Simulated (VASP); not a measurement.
# LaSi2Ir2: cell size and functional, part 2 of 2

How much does the relaxed cell of LaSi2Ir2 depend on the functional? The starting structure is a computed structure from the Materials Project. The first relaxation on each setting starts from this cell expanded by 3 % in volume.

VASP 6.6.1.

Results so far: PBEsol 17.26 Å³ an atom; LDA 16.99 Å³ an atom; PBE 17.78 Å³ an atom.

## 5. Relaxation with PBEsol + D3(BJ)

Level of this step: PBEsol with D3(BJ); plane waves and PAW (Ir, La, Si) (VASP).

D3 with Becke-Johnson damping keeps a finite attraction at short range. This run starts from the cell of an earlier relaxation, which isn't shown; the restart sets up the plane waves anew.

Input file INCAR:

```
SYSTEM = LaSi2Ir2
PREC = Accurate
ENCUT = 450
EDIFF = 1E-06
NELM = 100
ISMEAR = 1
SIGMA = 0.15
LREAL = .FALSE.
ALGO = Normal
GGA = PS
IVDW = 12
NBANDS = 24
LASPH = .TRUE.
LORBIT = 11
LWAVE = .FALSE.
LCHARG = .FALSE.
KPAR = 8
IBRION = 2
NSW = 50
ISIF = 3
EDIFFG = -0.006
```

Input file POSCAR:

```
LaSi2Ir2
1.0
    0.0000000000     -4.0667931438      0.0000000000
   -4.0667931438      0.0000000000      0.0000000000
    2.0333965719     -2.0333965719     -5.0532440885
Ir La Si
2 1 2
Direct
    0.7500000000      0.7500000000      0.5000000000
    0.2500000000      0.2500000000      0.5000000000
    0.0000000000      0.0000000000      0.0000000000
    0.3754664365      0.6245335635      0.2490671269
    0.6245335635      0.3754664365      0.7509328731
```

Input file KPOINTS:

```
Automatic mesh
0
Gamma
8 8 8
0 0 0
```

The projector-augmented-wave data sets are Ir, La and Si (PBE family, release 64).

Launch:

```sh
mpirun -np 8 vasp_std
```

The program printed:

```text
[banner, memory and clock lines left out]
running    8 mpi-ranks, on    1 nodes
[...]
[... a notice as in an earlier step ...]

 [... a notice as in an earlier step ...]

 LDA part: xc-table for (Slater+PW92), standard interpolation
 POSCAR, INCAR and KPOINTS ok, starting setup
[...]
entering main loop
       N       E                     dE             d eps       ncg     rms          rms(c)
DAV:   1     0.267251692262E+03    0.26725E+03   -0.13261E+04  2944   0.181E+03
DAV:   2     0.135705553923E+02   -0.25368E+03   -0.23663E+03  3256   0.344E+02
DAV:   3    -0.388250798520E+02   -0.52396E+02   -0.50931E+02  4608   0.139E+02
DAV:   4    -0.442786182865E+02   -0.54535E+01   -0.52081E+01  5048   0.475E+01
[...]
DAV:  14    -0.418349498233E+02   -0.10615E-04   -0.35442E-05  4192   0.295E-02    0.797E-03
DAV:  15    -0.418349527275E+02   -0.29042E-05   -0.16847E-05  5160   0.221E-02    0.413E-03
DAV:  16    -0.418349532269E+02   -0.49940E-06   -0.71577E-06  3968   0.149E-02
   1 F= -.44656913E+02 E0= -.44656246E+02  d E =-.446569E+02
[...]
reached required accuracy - stopping structural energy minimisation
```

Run time: 19 s. Hardware: 8 MPI ranks of Intel Xeon Platinum 8488C (Sapphire Rapids), shared host; peak memory 2.3 GiB; 2.3 min of CPU time.

OUTCAR, selected parts (step 5):

```text
 Edisp (eV)   -2.82196

  Total       0.00786     0.00786     0.00730     0.00000     0.00000     0.00000
  in kB       0.15077     0.15077     0.13987     0.00000     0.00000     0.00000
  external pressure =        0.15 kB  Pullay stress =        0.00 kB

 POSITION                                       TOTAL-FORCE (eV/Angst)
 -----------------------------------------------------------------------------------
     -2.03340     -4.06679     -2.52662         0.000000      0.000000     -0.000000
      0.00000     -2.03340     -2.52662        -0.000000     -0.000000      0.000000
      0.00000      0.00000      0.00000         0.000000      0.000000      0.000000
     -2.03340     -2.03340     -1.25860        -0.000000      0.000000     -0.002246
      0.00000     -4.06679     -3.79465         0.000000     -0.000000      0.002246
 -----------------------------------------------------------------------------------
    total drift:                               -0.000000     -0.000000     -0.000000

  FREE ENERGIE OF THE ION-ELECTRON SYSTEM (eV)
  ---------------------------------------------------
  free  energy   TOTEN  =       -44.6569126436 eV

  energy  without entropy=      -44.6549136020  energy(sigma->0) =      -44.65624630

[... 2 parts as in an earlier step ...]

[... 2 further parts left out ...]
[key lines of the parts left out:]
E-fermi :  10.2634
```

With PBEsol + D3(BJ) the relaxed cell holds 16.715 Å³ an atom, -5.29 % against the starting cell, with a = 4.067 Å and c = 10.106 Å. That is -3.14 % from PBEsol.

## 6. Relaxation with r2SCAN

r2SCAN adds the kinetic-energy density, costs more than a GGA and is run with LASPH. This run starts from the cell of an earlier relaxation, which isn't shown; the restart sets up the plane waves anew.

Changes to INCAR since step 5:

```diff
@@ -9,6 +9,5 @@
 ALGO = Normal
-GGA = PS
-IVDW = 12
+METAGGA = R2SCAN
+LASPH = .TRUE.
 NBANDS = 24
-LASPH = .TRUE.
 LORBIT = 11
```

Input file POSCAR:

```
LaSi2Ir2
1.0
    0.0000000000     -4.1294009924      0.0000000000
   -4.1294009924      0.0000000000      0.0000000000
    2.0647004962     -2.0647004962     -5.1812559299
Ir La Si
2 1 2
Direct
    0.7500000000      0.7500000000      0.5000000000
    0.2500000000      0.2500000000      0.5000000000
    0.0000000000      0.0000000000      0.0000000000
    0.3709072878      0.6290927122      0.2581854244
    0.6290927122      0.3709072878      0.7418145756
```

KPOINTS is that of step 5.

Launch:

```sh
mpirun -np 8 vasp_std
```

The program printed:

```text
[banner, memory and clock lines left out]
running    8 mpi-ranks, on    1 nodes
[...]
[... a notice as in an earlier step ...]

 [... a notice as in an earlier step ...]

 LDA part: xc-table for (None), standard interpolation
 POSCAR, INCAR and KPOINTS ok, starting setup
[...]
entering main loop
       N       E                     dE             d eps       ncg     rms          rms(c)
DAV:   1     0.160224914423E+03    0.16022E+03   -0.13745E+04  2872   0.184E+03
DAV:   2    -0.105284252023E+03   -0.26551E+03   -0.24771E+03  3240   0.352E+02
DAV:   3    -0.161325291015E+03   -0.56041E+02   -0.54311E+02  4600   0.145E+02
DAV:   4    -0.167552550397E+03   -0.62273E+01   -0.58354E+01  5016   0.507E+01
[...]
DAV:  13    -0.157721566630E+03    0.36504E-05   -0.46595E-05  4744   0.651E-02    0.940E-03
DAV:  14    -0.157721568346E+03   -0.17162E-05   -0.10016E-05  4560   0.194E-02    0.385E-03
DAV:  15    -0.157721568261E+03    0.85587E-07   -0.85614E-07  2944   0.957E-03
   1 F= -.15772157E+03 E0= -.15772175E+03  d E =-.157722E+03
[...]
reached required accuracy - stopping structural energy minimisation
```

Wall time 48 s (8 MPI ranks); peak memory 2.3 GiB; 6.3 min of CPU time.

OUTCAR, selected parts (step 6):

```text
  Total       -0.0025754     -0.0025754      0.0038187      0.0000000      0.0000000     -0.0000000
  in kB       -0.0467040     -0.0467040      0.0692501      0.0000000      0.0000000     -0.0000000
  external PRESSURE =      -0.0080526 kB  Pullay stress =       0.0000000 kB

 POSITION                                       TOTAL-FORCE (eV/Angst)
 -----------------------------------------------------------------------------------
     -2.06470     -4.12940     -2.59063        -0.000000      0.000000     -0.000000
      0.00000     -2.06470     -2.59063         0.000000      0.000000      0.000000
      0.00000      0.00000      0.00000         0.000000      0.000000      0.000000
     -2.06470     -2.06470     -1.33772         0.000000     -0.000000     -0.001796
      0.00000     -4.12940     -3.84353        -0.000000      0.000000      0.001796
 -----------------------------------------------------------------------------------
    total drift:                                0.000000     -0.000000      0.000000

  FREE ENERGIE OF THE ION-ELECTRON SYSTEM (eV)
  ---------------------------------------------------
  free  energy   TOTEN  =      -157.7215682606 eV

  energy  without entropy=     -157.7221071720  energy(sigma->0) =     -157.72174790

[... 2 parts as in an earlier step ...]

[... 2 further parts left out ...]
[key lines of the parts left out:]
E-fermi :   9.7675
```

With r2SCAN the relaxed cell holds 17.670 Å³ an atom, +0.13 % against the starting cell, with a = 4.129 Å and c = 10.363 Å. That is +2.40 % from PBEsol.

## 7. Relaxation with r2SCAN + rVV10

rVV10 adds a nonlocal correlation energy for dispersion. This run starts from the cell of an earlier relaxation, which isn't shown; the restart sets up the plane waves anew.

Changes to INCAR since step 6:

```diff
@@ -10,2 +10,6 @@
 METAGGA = R2SCAN
+LUSE_VDW = .TRUE.
+IVDW_NL = 2
+BPARAM = 11.95
+CPARAM = 0.0093
 LASPH = .TRUE.
```

Input file POSCAR:

```
LaSi2Ir2
1.0
    0.0000000000     -4.1234309002      0.0000000000
   -4.1234309002      0.0000000000      0.0000000000
    2.0617154501     -2.0617154501     -5.1622825031
Ir La Si
2 1 2
Direct
    0.7500000000      0.7500000000      0.5000000000
    0.2500000000      0.2500000000      0.5000000000
    0.0000000000      0.0000000000      0.0000000000
    0.3715371910      0.6284628090      0.2569256181
    0.6284628090      0.3715371910      0.7430743819
```

KPOINTS is that of step 6.

Launch:

```sh
mpirun -np 8 vasp_std
```

The program printed:

```text
[banner, memory and clock lines left out]
running    8 mpi-ranks, on    1 nodes
[...]
[... a notice as in an earlier step ...]

|                                                                             |
|               ----> ADVICE to this user running VASP <----                  |
|                                                                             |
|     You have switched on vdW-DFT.                                           |
|     This routine was written and supplied by Jiri Klimes. We recommend      |
|     that you carefully read and cite the following publications:            |
|       J. Klimes, D.R. Bowler, A. Michelides                                 |
|          J. Phys.: Cond Matt. 22 022201 (2010)                              |
|       J. Klimes, D.R. Bowler, A. Michelides                                 |
|          Phys. Rev. B. 83, 195131 (2011)                                    |
|     and references therein.                                                 |
[...]
Total rVV10 correction in eV:      0.5807868    46.6843825
Total rVV10 correction in eV:      0.5807868    46.6843825
Total rVV10 correction in eV:      0.5807868    46.6843825
DAV:  16    -0.157137912273E+03   -0.15314E-06   -0.29831E-07  2824   0.775E-03
Total rVV10 correction in eV:      0.5807889    46.6843831
Total rVV10 correction in eV:      0.5807889    46.6843831
Total rVV10 correction in eV:      0.5807889    46.6843831
Total rVV10 correction in eV:      0.5807889    46.6843831
Total rVV10 correction in eV:      0.5807889    46.6843831
Total rVV10 correction in eV:      0.5807889    46.6843831
Total rVV10 correction in eV:      0.5807889    46.6843831
Total rVV10 correction in eV:      0.5807889    46.6843831
Total rVV10 correction in eV:      0.5807892    46.6843832
Total rVV10 correction in eV:      0.5807892    46.6843832
Total rVV10 correction in eV:      0.5807892    46.6843832
Total rVV10 correction in eV:      0.5807892    46.6843832
Total rVV10 correction in eV:      0.5807892    46.6843832
Total rVV10 correction in eV:      0.5807892    46.6843832
Total rVV10 correction in eV:      0.5807892    46.6843832
Total rVV10 correction in eV:      0.5807892    46.6843832
   1 F= -.15713791E+03 E0= -.15713806E+03  d E =-.157138E+03
[...]
reached required accuracy - stopping structural energy minimisation
```

The job ended after 88 s (8 MPI ranks; peak memory 3.5 GiB; 12 min of CPU time).

Parts of OUTCAR (step 7):

```text
  Total       -0.0171922     -0.0171922     -0.0253345      0.0000000      0.0000000     -0.0000000
  in kB       -0.3138209     -0.3138209     -0.4624480      0.0000000      0.0000000     -0.0000000
  external PRESSURE =      -0.3633633 kB  Pullay stress =       0.0000000 kB

 POSITION                                       TOTAL-FORCE (eV/Angst)
 -----------------------------------------------------------------------------------
     -2.06172     -4.12343     -2.58114        -0.000000     -0.000000      0.000000
      0.00000     -2.06172     -2.58114        -0.000000     -0.000000      0.000000
      0.00000      0.00000      0.00000        -0.000000     -0.000000      0.000000
     -2.06172     -2.06172     -1.32632        -0.000000     -0.000000     -0.000172
     -0.00000     -4.12343     -3.83596         0.000000      0.000000      0.000172
 -----------------------------------------------------------------------------------
    total drift:                               -0.000000      0.000000     -0.000001

  FREE ENERGIE OF THE ION-ELECTRON SYSTEM (eV)
  ---------------------------------------------------
  free  energy   TOTEN  =      -157.1379122726 eV

  energy  without entropy=     -157.1383523486  energy(sigma->0) =     -157.13805896

[... 2 parts as in an earlier step ...]

[... 2 further parts left out ...]
[key lines of the parts left out:]
E-fermi :   9.8272
```

With r2SCAN + rVV10 the relaxed cell holds 17.555 Å³ an atom, -0.53 % against the starting cell, with a = 4.123 Å and c = 10.325 Å. That is +1.73 % from PBEsol.

## 8. Relaxation with vdW-DF-cx

vdW-DF-cx takes its exchange from the same plasmon model as its correlation. This run starts from the cell of an earlier relaxation, which isn't shown; the restart sets up the plane waves anew.

Changes to INCAR since step 7:

```diff
@@ -9,7 +9,5 @@
 ALGO = Normal
-METAGGA = R2SCAN
+GGA = CX
+AGGAC = 0
 LUSE_VDW = .TRUE.
-IVDW_NL = 2
-BPARAM = 11.95
-CPARAM = 0.0093
 LASPH = .TRUE.
```

Input file POSCAR:

```
LaSi2Ir2
1.0
    0.0000000000     -4.1154828995      0.0000000000
   -4.1154828995      0.0000000000      0.0000000000
    2.0577414497     -2.0577414497     -5.1308162333
Ir La Si
2 1 2
Direct
    0.7500000000      0.7500000000      0.5000000000
    0.2500000000      0.2500000000      0.5000000000
    0.0000000000      0.0000000000      0.0000000000
    0.3739188006      0.6260811994      0.2521623989
    0.6260811994      0.3739188006      0.7478376011
```

KPOINTS is that of step 7.

Launch:

```sh
mpirun -np 8 vasp_std
```

The program printed:

```text
[banner, memory and clock lines left out]
running    8 mpi-ranks, on    1 nodes
[...]
[... a notice as in an earlier step ...]

 [... a notice as in an earlier step ...]

 [... a notice as in an earlier step ...]

 LDA part: xc-table for (Slater+PW92), standard interpolation
 POSCAR, INCAR and KPOINTS ok, starting setup
[...]
entering main loop
       N       E                     dE             d eps       ncg     rms          rms(c)
DAV:   1     0.278287019727E+03    0.27829E+03   -0.13173E+04  2864   0.178E+03
DAV:   2     0.259282258207E+02   -0.25236E+03   -0.23585E+03  3272   0.343E+02
DAV:   3    -0.266192725423E+02   -0.52547E+02   -0.50848E+02  4504   0.141E+02
DAV:   4    -0.326505179603E+02   -0.60312E+01   -0.56186E+01  5056   0.472E+01
[...]
DAV:  11    -0.306188601597E+02   -0.43222E-04   -0.57419E-04  5176   0.196E-01    0.737E-02
DAV:  12    -0.306188641140E+02   -0.39543E-05   -0.49674E-05  4944   0.731E-02    0.103E-02
DAV:  13    -0.306188639759E+02    0.13814E-06   -0.80946E-06  4160   0.263E-02
   1 F= -.30618864E+02 E0= -.30618468E+02  d E =-.306189E+02
[...]
reached required accuracy - stopping structural energy minimisation
```

Wall time 40 s (8 MPI ranks); peak memory 3.8 GiB; 5.3 min of CPU time.

OUTCAR, selected parts (step 8):

```text
  Total        0.0186561      0.0186561     -0.0039098      0.0000000      0.0000000     -0.0000000
  in kB        0.3439565      0.3439565     -0.0720843      0.0000000      0.0000000     -0.0000000
  external PRESSURE =       0.2052762 kB  Pullay stress =       0.0000000 kB

 POSITION                                       TOTAL-FORCE (eV/Angst)
 -----------------------------------------------------------------------------------
     -2.05774     -4.11548     -2.56541        -0.000000      0.000000     -0.000000
     -0.00000     -2.05774     -2.56541         0.000000     -0.000000      0.000000
      0.00000      0.00000      0.00000         0.000000     -0.000000      0.000000
     -2.05774     -2.05774     -1.29380        -0.000000      0.000000     -0.003438
     -0.00000     -4.11548     -3.83702         0.000000     -0.000000      0.003438
 -----------------------------------------------------------------------------------
    total drift:                               -0.000000     -0.000000     -0.000000

  FREE ENERGIE OF THE ION-ELECTRON SYSTEM (eV)
  ---------------------------------------------------
  free  energy   TOTEN  =       -30.6188639759 eV

  energy  without entropy=      -30.6176758794  energy(sigma->0) =      -30.61846794

[... 2 parts as in an earlier step ...]

[... 2 further parts left out ...]
[key lines of the parts left out:]
E-fermi :   9.8398
```

With vdW-DF-cx the relaxed cell holds 17.380 Å³ an atom, -1.52 % against the starting cell, with a = 4.115 Å and c = 10.262 Å. That is +0.72 % from PBEsol.

## 9. Relaxation with PBE + D3(BJ)

This run starts from the cell of an earlier relaxation, which isn't shown; the restart sets up the plane waves anew.

Changes to INCAR since step 8:

```diff
@@ -9,7 +9,6 @@
 ALGO = Normal
-GGA = CX
-AGGAC = 0
-LUSE_VDW = .TRUE.
+GGA = PE
+IVDW = 12
+NBANDS = 24
 LASPH = .TRUE.
-NBANDS = 24
 LORBIT = 11
```

Input file POSCAR:

```
LaSi2Ir2
1.0
    0.0000000000     -4.1056055266      0.0000000000
   -4.1056055266      0.0000000000      0.0000000000
    2.0528027633     -2.0528027633     -5.1026581481
Ir La Si
2 1 2
Direct
    0.7500000000      0.7500000000      0.5000000000
    0.2500000000      0.2500000000      0.5000000000
    0.0000000000      0.0000000000      0.0000000000
    0.3748089051      0.6251910949      0.2503821898
    0.6251910949      0.3748089051      0.7496178102
```

KPOINTS is that of step 8.

Launch:

```sh
mpirun -np 8 vasp_std
```

The program printed:

```text
[... set-up lines as in an earlier step ...]
 entering main loop
       N       E                     dE             d eps       ncg     rms          rms(c)
DAV:   1     0.267657909359E+03    0.26766E+03   -0.13248E+04  2912   0.179E+03
DAV:   2     0.184205850014E+02   -0.24924E+03   -0.23298E+03  3248   0.340E+02
DAV:   3    -0.350772611377E+02   -0.53498E+02   -0.52024E+02  4648   0.140E+02
DAV:   4    -0.407526745207E+02   -0.56754E+01   -0.53862E+01  5024   0.473E+01
[...]
DAV:  11    -0.386173774948E+02   -0.42388E-04   -0.49189E-04  5168   0.201E-01    0.608E-02
DAV:  12    -0.386173777753E+02   -0.28055E-06   -0.31809E-05  4608   0.526E-02    0.870E-03
DAV:  13    -0.386173768359E+02    0.93944E-06   -0.27315E-06  3408   0.158E-02
   1 F= -.41354715E+02 E0= -.41354087E+02  d E =-.413547E+02
[...]
reached required accuracy - stopping structural energy minimisation
```

Wall time 13 s (8 MPI ranks); peak memory 2.2 GiB; 1.7 min of CPU time.

From OUTCAR (step 9):

```text
 Edisp (eV)   -2.73734

  Total       0.00224     0.00224     0.01782     0.00000     0.00000     0.00000
  in kB       0.04169     0.04169     0.33189     0.00000     0.00000     0.00000
  external pressure =        0.14 kB  Pullay stress =        0.00 kB

 POSITION                                       TOTAL-FORCE (eV/Angst)
 -----------------------------------------------------------------------------------
     -2.05280     -4.10561     -2.55133        -0.000000     -0.000000     -0.000000
      0.00000     -2.05280     -2.55133         0.000000      0.000000      0.000000
      0.00000      0.00000      0.00000         0.000000     -0.000000      0.000000
     -2.05280     -2.05280     -1.27761         0.000000     -0.000000     -0.000178
      0.00000     -4.10561     -3.82504        -0.000000      0.000000      0.000178
 -----------------------------------------------------------------------------------
    total drift:                               -0.000000     -0.000000     -0.000000

  FREE ENERGIE OF THE ION-ELECTRON SYSTEM (eV)
  ---------------------------------------------------
  free  energy   TOTEN  =       -41.3547154457 eV

  energy  without entropy=      -41.3528290832  energy(sigma->0) =      -41.35408666

[... 2 parts as in an earlier step ...]

[... 2 further parts left out ...]
[key lines of the parts left out:]
E-fermi :  10.0418
```

With PBE + D3(BJ) the relaxed cell holds 17.202 Å³ an atom, -2.53 % against the starting cell, with a = 4.106 Å and c = 10.205 Å. That is -0.31 % from PBEsol.

## 10. Comparison

```
          level  volume (Å³/atom)  against the starting cell (%)   a (Å)    c (Å)  pressure left (GPa)  core minutes
         PBEsol            17.256                          -2.22  4.1004  10.2634                -0.01          20.9
            LDA            16.995                           -3.7  4.0814  10.2022                 0.01          14.6
            PBE             17.78                           0.75  4.1402  10.3724                 0.01          16.1
PBEsol + D3(BJ)            16.715                          -5.29  4.0668  10.1065                 0.01          23.7
         r2SCAN             17.67                           0.13  4.1294  10.3625                  0.0          41.3
 r2SCAN + rVV10            17.555                          -0.53  4.1234  10.3246                -0.04         110.0
      vdW-DF-cx             17.38                          -1.52  4.1155  10.2616                 0.02          60.7
   PBE + D3(BJ)            17.202                          -2.53  4.1056  10.2053                 0.01          16.5
```

Core minutes are wall time times ranks, summed over the relaxations behind a row (those for a bulk modulus apart), on shared hosts.

## 11. Results

```json
{
  "volume, PBEsol": "17.26 Å³/atom",
  "volume, LDA": "16.99 Å³/atom",
  "volume, PBE": "17.78 Å³/atom",
  "volume, PBEsol + D3(BJ)": "16.71 Å³/atom",
  "volume, r2SCAN": "17.67 Å³/atom",
  "volume, r2SCAN + rVV10": "17.55 Å³/atom",
  "volume, vdW-DF-cx": "17.38 Å³/atom",
  "volume, PBE + D3(BJ)": "17.20 Å³/atom"
}
```

What this shows: Across 8 levels the volume of LaSi2Ir2 spans 6.4 %, from 16.71 Å³ an atom (PBEsol + D3(BJ)) to 17.78 Å³ (PBE). Adding D3(BJ) to PBEsol changes the volume by -3.1 %. Adding rVV10 to r2SCAN changes the volume by -0.7 %. Adding D3(BJ) to PBE changes the volume by -3.2 %. Spin-orbit coupling is left out of all runs, which can matter with elements this heavy. All runs keep the symmetry of the start, so they can't find a distortion of lower symmetry. Further runs on this material are not shown.

[Lines on the potential files, build, host, timing and source positions are cut from VASP's logs without a mark.]

[Logs are printed without paths, hosts, clocks, repeated set-up lines and the standing remarks that a program may print on its own settings, such as how far it seeks lower states.]

[Hosts, paths, dates, database ids (printed as entryN), source tags and the programs' standing remarks are cut or masked in the printed files.]
